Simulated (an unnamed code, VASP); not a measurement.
# TlBr in two plane-wave programs, part 2 of 2

Wanted: the spread between two codes on one cell, functional and k mesh. The cell is taken from a series of VASP runs on this material, whose earlier steps may have relaxed, scaled or displaced it; both programs get it as it stands.

VASP 6.6.1 and the unnamed code.

So far: Set-up; the unnamed code: zone-centre phonons, PBE.

## 3. VASP: zone-centre phonons, PBE

Level of this step: PBE; plane waves and PAW (Tl_d, Br) (VASP).

The same cell, functional and mesh now go to VASP, with its own data sets and cutoff.

Lines of VASP's logs that name or quote its potential files are left out.

Input file INCAR:

```
SYSTEM = TlBr
PREC = Accurate
ENCUT = 400
EDIFF = 1E-08
NELM = 100
ISMEAR = 0
SIGMA = 0.02
LREAL = .FALSE.
ALGO = Normal
GGA = PE
NBANDS = 16
LORBIT = 11
LWAVE = .FALSE.
LCHARG = .FALSE.
KPAR = 4
IBRION = 8
LEPSILON = .TRUE.
```

Input file POSCAR:

```
TlBr
1.0
    3.9800000000      0.0000000000      0.0000000000
    0.0000000000      3.9800000000      0.0000000000
    0.0000000000      0.0000000000      3.9800000000
Tl Br
1 1
Direct
    0.0000000000      0.0000000000      0.0000000000
    0.5000000000      0.5000000000      0.5000000000
```

Input file KPOINTS:

```
Automatic mesh
0
Gamma
10 10 10
0 0 0
```

PAW data sets: Tl_d and Br (PBE family, release 64).

Run with:

```console
$ mpirun -np 4 vasp_std
```

Numbers of over 12 decimals in the logs are rounded to 6 here.

The program printed:

```text
[banner, memory and clock lines left out]
running    4 mpi-ranks, on    1 nodes
 distrk:  each k-point on    1 cores,    4 groups
 distr:  one band on    1 cores,    1 groups

 POSCAR found type information on POSCAR TlBr
 POSCAR found :  2 types and       2 ions
 LDA part: xc-table for (Slater+PW92), standard interpolation
 POSCAR, INCAR and KPOINTS ok, starting setup
 FFT: planning ... GRIDC
 FFT: planning ... GRID_SOFT
 FFT: planning ... GRID
 WAVECAR not read
 entering main loop
       N       E                     dE             d eps       ncg     rms          rms(c)
DAV:   1     0.819422829582E+02    0.81942E+02   -0.85132E+03  1880   0.871E+02
DAV:   2    -0.306026140693E+01   -0.85003E+02   -0.81743E+02  2312   0.203E+02
DAV:   3    -0.578533875509E+01   -0.27251E+01   -0.27218E+01  2032   0.333E+01
DAV:   4    -0.579892148641E+01   -0.13583E-01   -0.13582E-01  2408   0.288E+00
DAV:   5    -0.579906121328E+01   -0.13973E-03   -0.13973E-03  2104   0.268E-01    0.279E+00
DAV:   6    -0.555707009801E+01    0.24199E+00   -0.38733E-01  1952   0.318E+00    0.163E+00
DAV:   7    -0.553201801242E+01    0.25052E-01   -0.12333E-01  2008   0.158E+00    0.868E-01
DAV:   8    -0.553275344187E+01   -0.73543E-03   -0.16685E-02  2016   0.856E-01    0.166E-01
DAV:   9    -0.553247598741E+01    0.27745E-03   -0.12913E-03  2168   0.201E-01    0.732E-02
DAV:  10    -0.553260330813E+01   -0.12732E-03   -0.28345E-04  1992   0.894E-02    0.216E-02
DAV:  11    -0.553260253020E+01    0.77793E-06   -0.31098E-05  2184   0.379E-02    0.629E-03
DAV:  12    -0.553260290983E+01   -0.37963E-06   -0.31403E-06  2008   0.895E-03    0.236E-03
DAV:  13    -0.553260294757E+01   -0.37742E-07   -0.20476E-07  2208   0.262E-03    0.921E-04
DAV:  14    -0.553260298377E+01   -0.36202E-07   -0.29864E-08  2096   0.979E-04    0.200E-04
DAV:  15    -0.553260299635E+01   -0.12573E-07   -0.10747E-09  1120   0.168E-04    0.122E-04
DAV:  16    -0.553260300030E+01   -0.39565E-08   -0.19098E-10  1056   0.865E-05
   1 F= -.55326030E+01 E0= -.55326030E+01  d E =-.647266E-24
 Linear response reoptimize wavefunctions to high precision
DAV:   1    -0.553260300071E+01   -0.41177E-09   -0.32574E-11  1192   0.426E-05
DAV:   2    -0.553260300071E+01    0.47748E-11   -0.88438E-12  1008   0.153E-05
 Linear response G [H, r] |phi>, progress :
  Direction:   1
       N       E                     dE             d eps       ncg     rms
RMM:   1    -0.911051211308E+02   -0.91105E+02    0.64500E+01  3209   0.794E+01
RMM:   2    -0.832811821326E+02    0.78239E+01   -0.59462E+00  2913   0.120E+01
RMM:   3    -0.833184908080E+02   -0.37309E-01   -0.10676E-01  3065   0.153E+00
RMM:   4    -0.833193638326E+02   -0.87302E-03   -0.38985E-03  3210   0.216E-01
RMM:   5    -0.833193433598E+02    0.20473E-04   -0.15336E-04  3288   0.429E-02
RMM:   6    -0.833193447656E+02   -0.14059E-05   -0.14168E-05  3334   0.855E-03
RMM:   7    -0.833193443517E+02    0.41390E-06    0.26045E-06  3169   0.224E-03
RMM:   8    -0.833193443100E+02    0.41767E-07    0.17295E-06  2531   0.731E-04
RMM:   9    -0.833193442965E+02    0.13483E-07   -0.14096E-05  2107   0.446E-04
RMM:  10    -0.833193443116E+02   -0.15119E-07   -0.52991E-06  1913   0.386E-04
RMM:  11    -0.833193444208E+02   -0.10920E-06   -0.34388E-05  1751   0.372E-04
RMM:  12    -0.833193444593E+02   -0.38492E-07   -0.57348E-05  1651   0.374E-04
RMM:  13    -0.833193444034E+02    0.55842E-07   -0.55035E-05  1570   0.371E-04
 Linear response G [H, r] |phi>, progress :
  Direction:   2
       N       E                     dE             d eps       ncg     rms
RMM:   1    -0.895038371680E+02   -0.89504E+02   -0.14668E+01  3220   0.768E+01
RMM:   2    -0.853566859478E+02    0.41472E+01   -0.42147E+00  2915   0.109E+01
RMM:   3    -0.853946460824E+02   -0.37960E-01   -0.56921E-02  3054   0.126E+00
RMM:   4    -0.853952754939E+02   -0.62941E-03   -0.17120E-03  3231   0.162E-01
RMM:   5    -0.853952657798E+02    0.97142E-05   -0.10640E-04  3279   0.303E-02
RMM:   6    -0.853952617791E+02    0.40006E-05    0.14926E-06  3319   0.571E-03
RMM:   7    -0.853952622642E+02   -0.48503E-06    0.17033E-06  3193   0.140E-03
RMM:   8    -0.853952623204E+02   -0.56246E-07   -0.50481E-06  2466   0.387E-04
RMM:   9    -0.853952622686E+02    0.51796E-07   -0.77212E-06  1985   0.205E-04
RMM:  10    -0.853952621967E+02    0.71916E-07   -0.10356E-05  1855   0.162E-04
RMM:  11    -0.853952623041E+02   -0.10735E-06   -0.85622E-06  1718   0.156E-04
RMM:  12    -0.853952622759E+02    0.28195E-07   -0.10974E-05  1613   0.155E-04
RMM:  13    -0.853952622958E+02   -0.19934E-07   -0.10401E-05  1515   0.155E-04
 Linear response G [H, r] |phi>, progress :
  Direction:   3
       N       E                     dE             d eps       ncg     rms
RMM:   1    -0.902073206476E+02   -0.90207E+02   -0.48998E+01  3135   0.772E+01
RMM:   2    -0.884219469009E+02    0.17854E+01   -0.31308E+00  2918   0.103E+01
RMM:   3    -0.884457225098E+02   -0.23776E-01   -0.38493E-02  2990   0.113E+00
[...]
Linear response to external field (no local field effect), progress :
  Direction:   1
       N       E                     dE             d eps       ncg     rms          rms(c)
RMM:   1    -0.918512281117E+00   -0.91851E+00   -0.41156E+00  3564   0.367E+00
RMM:   2    -0.949756045127E+00   -0.31244E-01   -0.18050E-02  2919   0.644E-01
[...]
RMM:   9    -0.973111509320E+00    0.23247E-05   -0.16062E-07  6828   0.179E-03    0.392E-04
RMM:  10    -0.973114726024E+00   -0.32167E-05   -0.49785E-08  6803   0.681E-04    0.172E-04
RMM:  11    -0.973114775712E+00   -0.49687E-07   -0.14241E-07  6337   0.161E-04    0.284E-05
RMM:  12    -0.973114531464E+00    0.24425E-06   -0.17942E-08  3547   0.457E-05    0.142E-05
RMM:  13    -0.973114569648E+00   -0.38184E-07    0.17802E-08  2272   0.428E-05    0.198E-06
 change of polarisation eV/A/(eV/A) component  1 :     1.756     0.172    -0.067
 dielectric tensor                  component  1 :     6.041     0.494    -0.193
 Linear response to external field, progress :
  Direction:   2
       N       E                     dE             d eps       ncg     rms          rms(c)
RMM:   1    -0.929046948005E+00   -0.92905E+00   -0.39688E+00  7931   0.364E+00
RMM:   2    -0.965784018563E+00   -0.36737E-01   -0.15043E-02  6576   0.584E-01    0.184E+00
RMM:   3    -0.904724216624E+00    0.61060E-01   -0.78925E-02  5753   0.163E+00    0.941E-01
RMM:   4    -0.941503089556E+00   -0.36779E-01   -0.62078E-02  6421   0.139E+00    0.279E-01
RMM:   5    -0.969708377264E+00   -0.28205E-01   -0.17663E-03  6469   0.300E-01    0.418E-02
RMM:   6    -0.970669531716E+00   -0.96115E-03   -0.30139E-05  6734   0.335E-02    0.225E-02
RMM:   7    -0.973056927839E+00   -0.23874E-02   -0.20737E-05  6438   0.302E-02    0.509E-03
RMM:   8    -0.973113916685E+00   -0.56989E-04   -0.19699E-06  6507   0.651E-03    0.132E-03
RMM:   9    -0.973111511627E+00    0.24051E-05   -0.18466E-07  6839   0.179E-03    0.392E-04
RMM:  10    -0.973114723243E+00   -0.32116E-05   -0.14503E-07  6782   0.681E-04    0.172E-04
RMM:  11    -0.973114781078E+00   -0.57835E-07   -0.20867E-07  6315   0.161E-04    0.284E-05
RMM:  12    -0.973114536633E+00    0.24445E-06   -0.28434E-08  3612   0.456E-05    0.142E-05
RMM:  13    -0.973114576502E+00   -0.39869E-07    0.11342E-08  2312   0.428E-05    0.197E-06
 change of polarisation eV/A/(eV/A) component  2 :     0.172     1.756    -0.068
 dielectric tensor                  component  2 :     0.495     6.041    -0.194
 Linear response to external field, progress :
  Direction:   3
       N       E                     dE             d eps       ncg     rms          rms(c)
RMM:   1    -0.929043380960E+00   -0.92904E+00   -0.39688E+00  7933   0.364E+00
RMM:   2    -0.965784029724E+00   -0.36741E-01   -0.15049E-02  6577   0.584E-01    0.184E+00
RMM:   3    -0.904725646228E+00    0.61058E-01   -0.78937E-02  5749   0.163E+00    0.942E-01
RMM:   4    -0.941502674978E+00   -0.36777E-01   -0.62072E-02  6421   0.139E+00    0.279E-01
RMM:   5    -0.969707370167E+00   -0.28205E-01   -0.17661E-03  6458   0.300E-01    0.418E-02
RMM:   6    -0.970668692412E+00   -0.96132E-03   -0.30147E-05  6733   0.336E-02    0.225E-02
RMM:   7    -0.973057157414E+00   -0.23885E-02   -0.20735E-05  6447   0.302E-02    0.510E-03
RMM:   8    -0.973113816280E+00   -0.56659E-04   -0.19657E-06  6513   0.650E-03    0.132E-03
RMM:   9    -0.973111502110E+00    0.23142E-05   -0.18150E-07  6812   0.178E-03    0.393E-04
RMM:  10    -0.973114725425E+00   -0.32233E-05   -0.97237E-08  6791   0.681E-04    0.172E-04
RMM:  11    -0.973114782860E+00   -0.57434E-07    0.22185E-07  6318   0.161E-04    0.285E-05
RMM:  12    -0.973114540370E+00    0.24249E-06   -0.18133E-08  3538   0.456E-05    0.142E-05
RMM:  13    -0.973114574071E+00   -0.33701E-07    0.22665E-08  2322   0.428E-05    0.198E-06
 change of polarisation eV/A/(eV/A) component  3 :     0.070     0.035     1.756
 dielectric tensor                  component  3 :     0.200     0.101     6.041
 Linear response DOF=           2
 Linear response progress:
  Degree of freedom:   1/  2
       N       E                     dE             d eps       ncg     rms          rms(c)
RMM:   1    -0.339902210568E+00   -0.33990E+00   -0.25301E-01  6415   0.355E+00
RMM:   2    -0.340995451079E+00   -0.10932E-02   -0.27120E-03  6168   0.396E-01    0.308E-02
RMM:   3    -0.340767890429E+00    0.22756E-03   -0.48019E-05  7007   0.496E-02    0.166E-02
RMM:   4    -0.340459848883E+00    0.30804E-03   -0.64574E-06  6659   0.174E-02    0.275E-03
RMM:   5    -0.340452737246E+00    0.71116E-05   -0.10463E-07  7266   0.235E-03    0.136E-03
RMM:   6    -0.340461704346E+00   -0.89671E-05   -0.12338E-07  6785   0.245E-03    0.434E-04
RMM:   7    -0.340463185298E+00   -0.14810E-05   -0.38466E-09  7304   0.393E-04    0.185E-04
RMM:   8    -0.340464622282E+00   -0.14370E-05   -0.22082E-09  6829   0.302E-04    0.291E-05
RMM:   9    -0.340464411728E+00    0.21055E-06   -0.75486E-11  7652   0.407E-05    0.112E-05
RMM:  10    -0.340464394540E+00    0.17188E-07   -0.19610E-10  7176   0.190E-05    0.340E-06
RMM:  11    -0.340464395673E+00   -0.11324E-08   -0.70702E-11  7580   0.483E-06    0.698E-07
 first order change of Fermi-energy   0.80344E-04
 force on displaced ion       1 direction 1 :  -0.302  -0.000   0.000
 Born effective charge ion    1 direction 1 :   2.106   0.000   0.000
 Linear response progress:
  Degree of freedom:   2/  2
       N       E                     dE             d eps       ncg     rms          rms(c)
RMM:   1    -0.142018451716E+00   -0.14202E+00    0.92830E-02  8072   0.151E+00
RMM:   2    -0.141484474167E+00    0.53398E-03   -0.16192E-03  6354   0.201E-01    0.467E-02
RMM:   3    -0.141854562023E+00   -0.37009E-03   -0.38757E-05  6496   0.300E-02    0.258E-02
RMM:   4    -0.142314913833E+00   -0.46035E-03   -0.25033E-05  6236   0.262E-02    0.593E-03
RMM:   5    -0.142366354509E+00   -0.51441E-04   -0.15811E-06  6588   0.850E-03    0.267E-03
RMM:   6    -0.142351444321E+00    0.14910E-04   -0.35314E-08  6768   0.106E-03    0.135E-03
RMM:   7    -0.142351515683E+00   -0.71362E-07   -0.24267E-08  6389   0.949E-04    0.251E-04
RMM:   8    -0.142348816874E+00    0.26988E-05   -0.68997E-10  6762   0.169E-04    0.726E-05
RMM:   9    -0.142348105458E+00    0.71142E-06    0.25485E-10  6671   0.750E-05    0.220E-05
RMM:  10    -0.142348081844E+00    0.23614E-07    0.16140E-09  6623   0.208E-05    0.477E-06
RMM:  11    -0.142348097094E+00   -0.15249E-07   -0.62586E-09  6067   0.614E-06    0.146E-06
RMM:  12    -0.142348105301E+00   -0.82073E-08    0.86590E-09  5518   0.265E-06    0.291E-07
 first order change of Fermi-energy   0.11567E-02
 force on displaced ion       2 direction 1 :  -0.280  -0.000   0.000
 Born effective charge ion    2 direction 1 :  -2.106   0.000   0.000
 Born effective charges drift removed
 Linear response finished
```

From OUTCAR (step 3):

```text
ion  position               nearest neighbor table
   1  0.000  0.000  0.000-   2 3.45   2 3.45   2 3.45   2 3.45   2 3.45   2 3.45   2 3.45   2 3.45

  LATTYP: Found a simple cubic cell.
 ALAT       =     3.9800000000

 Subroutine GETGRP returns: Found 48 space group operations
 (whereof 48 operations were pure point group operations)

The static configuration has the point symmetry O_h .

 Found     56 irreducible k-points:

   k-points           NKPTS =     56   k-points in BZ     NKDIM =     56   number of bands    NBANDS=     16

   dimension x,y,z NGX =    28 NGY =   28 NGZ =   28
   dimension x,y,z NGXF=    56 NGYF=   56 NGZF=   56

   ENCUT  =  400.0 eV  29.40 Ry    5.42 a.u.   6.49  6.49  6.49*2*pi/ulx,y,z

   NELECT =      20.0000    total number of electrons

 k-points in reciprocal lattice and weights: Automatic mesh
   0.00000000  0.00000000  0.00000000       0.001
   0.10000000  0.00000000  0.00000000       0.006
   0.20000000  0.00000000  0.00000000       0.006
   0.30000000  0.00000000  0.00000000       0.006
   0.40000000  0.00000000  0.00000000       0.006
   0.50000000  0.00000000  0.00000000       0.003
   0.10000000  0.10000000  0.00000000       0.012
   0.20000000  0.10000000  0.00000000       0.024
   0.30000000  0.10000000  0.00000000       0.024
[...]
0.50000000  0.50000000  0.40000000       0.006
   0.50000000  0.50000000  0.50000000       0.001

 average (electrostatic) potential at core
       1 -85.8348       2 -61.9375

  Total        0.4523032      0.4523032      0.4523032      0.0000000      0.0000000     -0.0000000
  in kB       11.4945257     11.4945257     11.4945257      0.0000000      0.0000000     -0.0000000
  external PRESSURE =      11.4945257 kB  Pullay stress =       0.0000000 kB

  energy-cutoff  :      400.00
  volume of cell :       63.04
      direct lattice vectors                 reciprocal lattice vectors
     3.980000000  0.000000000  0.000000000     0.251256281  0.000000000  0.000000000
     0.000000000  3.980000000  0.000000000     0.000000000  0.251256281  0.000000000
     0.000000000  0.000000000  3.980000000     0.000000000  0.000000000  0.251256281

 POSITION                                       TOTAL-FORCE (eV/Angst)
 -----------------------------------------------------------------------------------
      0.00000      0.00000      0.00000         0.000000      0.000000      0.000000
      1.99000      1.99000      1.99000         0.000000      0.000000      0.000000
 -----------------------------------------------------------------------------------
    total drift:                               -0.000000      0.000000      0.000000

 MACROSCOPIC STATIC DIELECTRIC TENSOR (including local field effects in DFT)
 ------------------------------------------------------
           6.041065     0.000000    -0.000000
          -0.000000     6.041065    -0.000000
           0.000000     0.000000     6.041065
 ------------------------------------------------------

 PIEZOELECTRIC TENSOR (including local field effects)  for field in x, y, z        (C/m^2)
          XX          YY          ZZ          XY          YZ          ZX
  --------------------------------------------------------------------------------
  x     0.00000     0.00000     0.00000     0.00000     0.00000     0.00000
  y     0.00000     0.00000     0.00000     0.00000     0.00000     0.00000
  z     0.00000     0.00000     0.00000     0.00000     0.00000     0.00000

 BORN EFFECTIVE CHARGES (including local field effects) (in |e|, cummulative output)
 ---------------------------------------------------------------------------------
 ion    1
    1     2.10629     0.00000    -0.00000
    2     0.00000     2.10629     0.00000
    3     0.00000     0.00000     2.10629
 ion    2
    1    -2.10629    -0.00000     0.00000
    2    -0.00000    -2.10629     0.00000
    3    -0.00000    -0.00000    -2.10629

 Eigenvectors and eigenvalues of the dynamical matrix
 ----------------------------------------------------

   1 f  =    1.103108 THz     6.931034 2PiTHz   36.795733 cm-1     4.562087 meV
             X         Y         Z           dx          dy          dz
      0.000000  0.000000  0.000000     0.000000   -0.000000   -0.545157
      1.990000  1.990000  1.990000     0.000000    0.000000    0.838334

   2 f  =    1.103108 THz     6.931034 2PiTHz   36.795733 cm-1     4.562087 meV
             X         Y         Z           dx          dy          dz
      0.000000  0.000000  0.000000     0.545157   -0.000000    0.000000
      1.990000  1.990000  1.990000    -0.838334   -0.000000    0.000000

   3 f  =    1.103108 THz     6.931034 2PiTHz   36.795733 cm-1     4.562087 meV
             X         Y         Z           dx          dy          dz
      0.000000  0.000000  0.000000     0.000000    0.545157   -0.000000
      1.990000  1.990000  1.990000     0.000000   -0.838334    0.000000

   4 f/i=    0.019622 THz     0.123286 2PiTHz    0.654504 cm-1     0.081148 meV
             X         Y         Z           dx          dy          dz
      0.000000  0.000000  0.000000    -0.838053    0.021686   -0.000000
      1.990000  1.990000  1.990000    -0.544975    0.014102    0.000000

   5 f/i=    0.019622 THz     0.123286 2PiTHz    0.654504 cm-1     0.081148 meV
             X         Y         Z           dx          dy          dz
      0.000000  0.000000  0.000000     0.000000   -0.000000   -0.838334
      1.990000  1.990000  1.990000     0.000000    0.000000   -0.545157

   6 f/i=    0.019622 THz     0.123286 2PiTHz    0.654504 cm-1     0.081148 meV
             X         Y         Z           dx          dy          dz
      0.000000  0.000000  0.000000    -0.021686   -0.838053    0.000000
      1.990000  1.990000  1.990000    -0.014102   -0.544975    0.000000

 MACROSCOPIC STATIC DIELECTRIC TENSOR IONIC CONTRIBUTION
 ------------------------------------------------------
          43.743302     0.000000    -0.000000
           0.000000    43.743302     0.000000
          -0.000000     0.000000    43.743302
 ------------------------------------------------------

 ELASTIC MODULI CONTR FROM IONIC RELAXATION (kBar)
 Direction    XX          YY          ZZ          XY          YZ          ZX
 --------------------------------------------------------------------------------
 XX           0.0000      0.0000      0.0000      0.0000      0.0000      0.0000
 YY           0.0000      0.0000      0.0000      0.0000      0.0000      0.0000
 ZZ           0.0000      0.0000      0.0000      0.0000      0.0000      0.0000
 XY           0.0000      0.0000      0.0000      0.0000      0.0000      0.0000
 YZ           0.0000      0.0000      0.0000      0.0000      0.0000      0.0000
 ZX           0.0000      0.0000      0.0000      0.0000      0.0000      0.0000
 --------------------------------------------------------------------------------

 PIEZOELECTRIC TENSOR IONIC CONTR  for field in x, y, z        (C/m^2)
          XX          YY          ZZ          XY          YZ          ZX
  --------------------------------------------------------------------------------
  x     0.00000     0.00000     0.00000     0.00000     0.00000     0.00000
  y     0.00000     0.00000     0.00000     0.00000     0.00000     0.00000
  z     0.00000     0.00000     0.00000     0.00000     0.00000     0.00000
```

The dielectric response converges more slowly with the mesh than energies do, so tensor and charges may still move on a finer one.

## 4. Comparison

Known differences besides the potentials themselves: the cutoff is 420 eV in the unnamed code and 400 eV in VASP; VASP leaves aspherical gradient terms in its spheres out (LASPH is not set), the unnamed code keeps them. Total energies have different zeros and are not compared.

Compared:

```tsv
quantity	unnamed code	VASP	difference
ε∞ xx	6.04	6.04	+0.03 %
ε∞ yy	6.04	6.04	+0.03 %
ε∞ zz	6.04	6.04	+0.03 %
Born charge of Tl1 (mean of the diagonal) (e)	2.11	2.11	0.00
Born charge of Br2 (mean of the diagonal) (e)	-2.11	-2.11	0.00
optical mode 1 to 3 (cm⁻¹)	37.0	36.8	+0.2
```

Modes are paired by rising frequency and degeneracy, not by their patterns, so a pair may still set unlike modes beside each other.

## 5. Outcome

| Quantity | Value |
| --- | --- |
| r.m.s. difference of the optical zone-centre modes, each program's sorted by frequency (zone-centre phonons, PBE) | 0.17 cm⁻¹ |

**Reading.** The r.m.s. difference of the optical zone-centre modes, each program's sorted by frequency is 0.17 cm⁻¹ (zone-centre phonons, PBE). How closely two codes agree says nothing of how well the functional describes the real material.

[Lines on the potential files, build, host, timing and source positions are cut from VASP's logs without a mark.]

[Logs are printed without paths, hosts, clocks, repeated set-up lines and the standing remarks that a program may print on its own settings, such as how far it seeks lower states.]

[Hosts, paths, dates, database ids (printed as entryN), source tags and the programs' standing remarks are cut or masked in the printed files.]
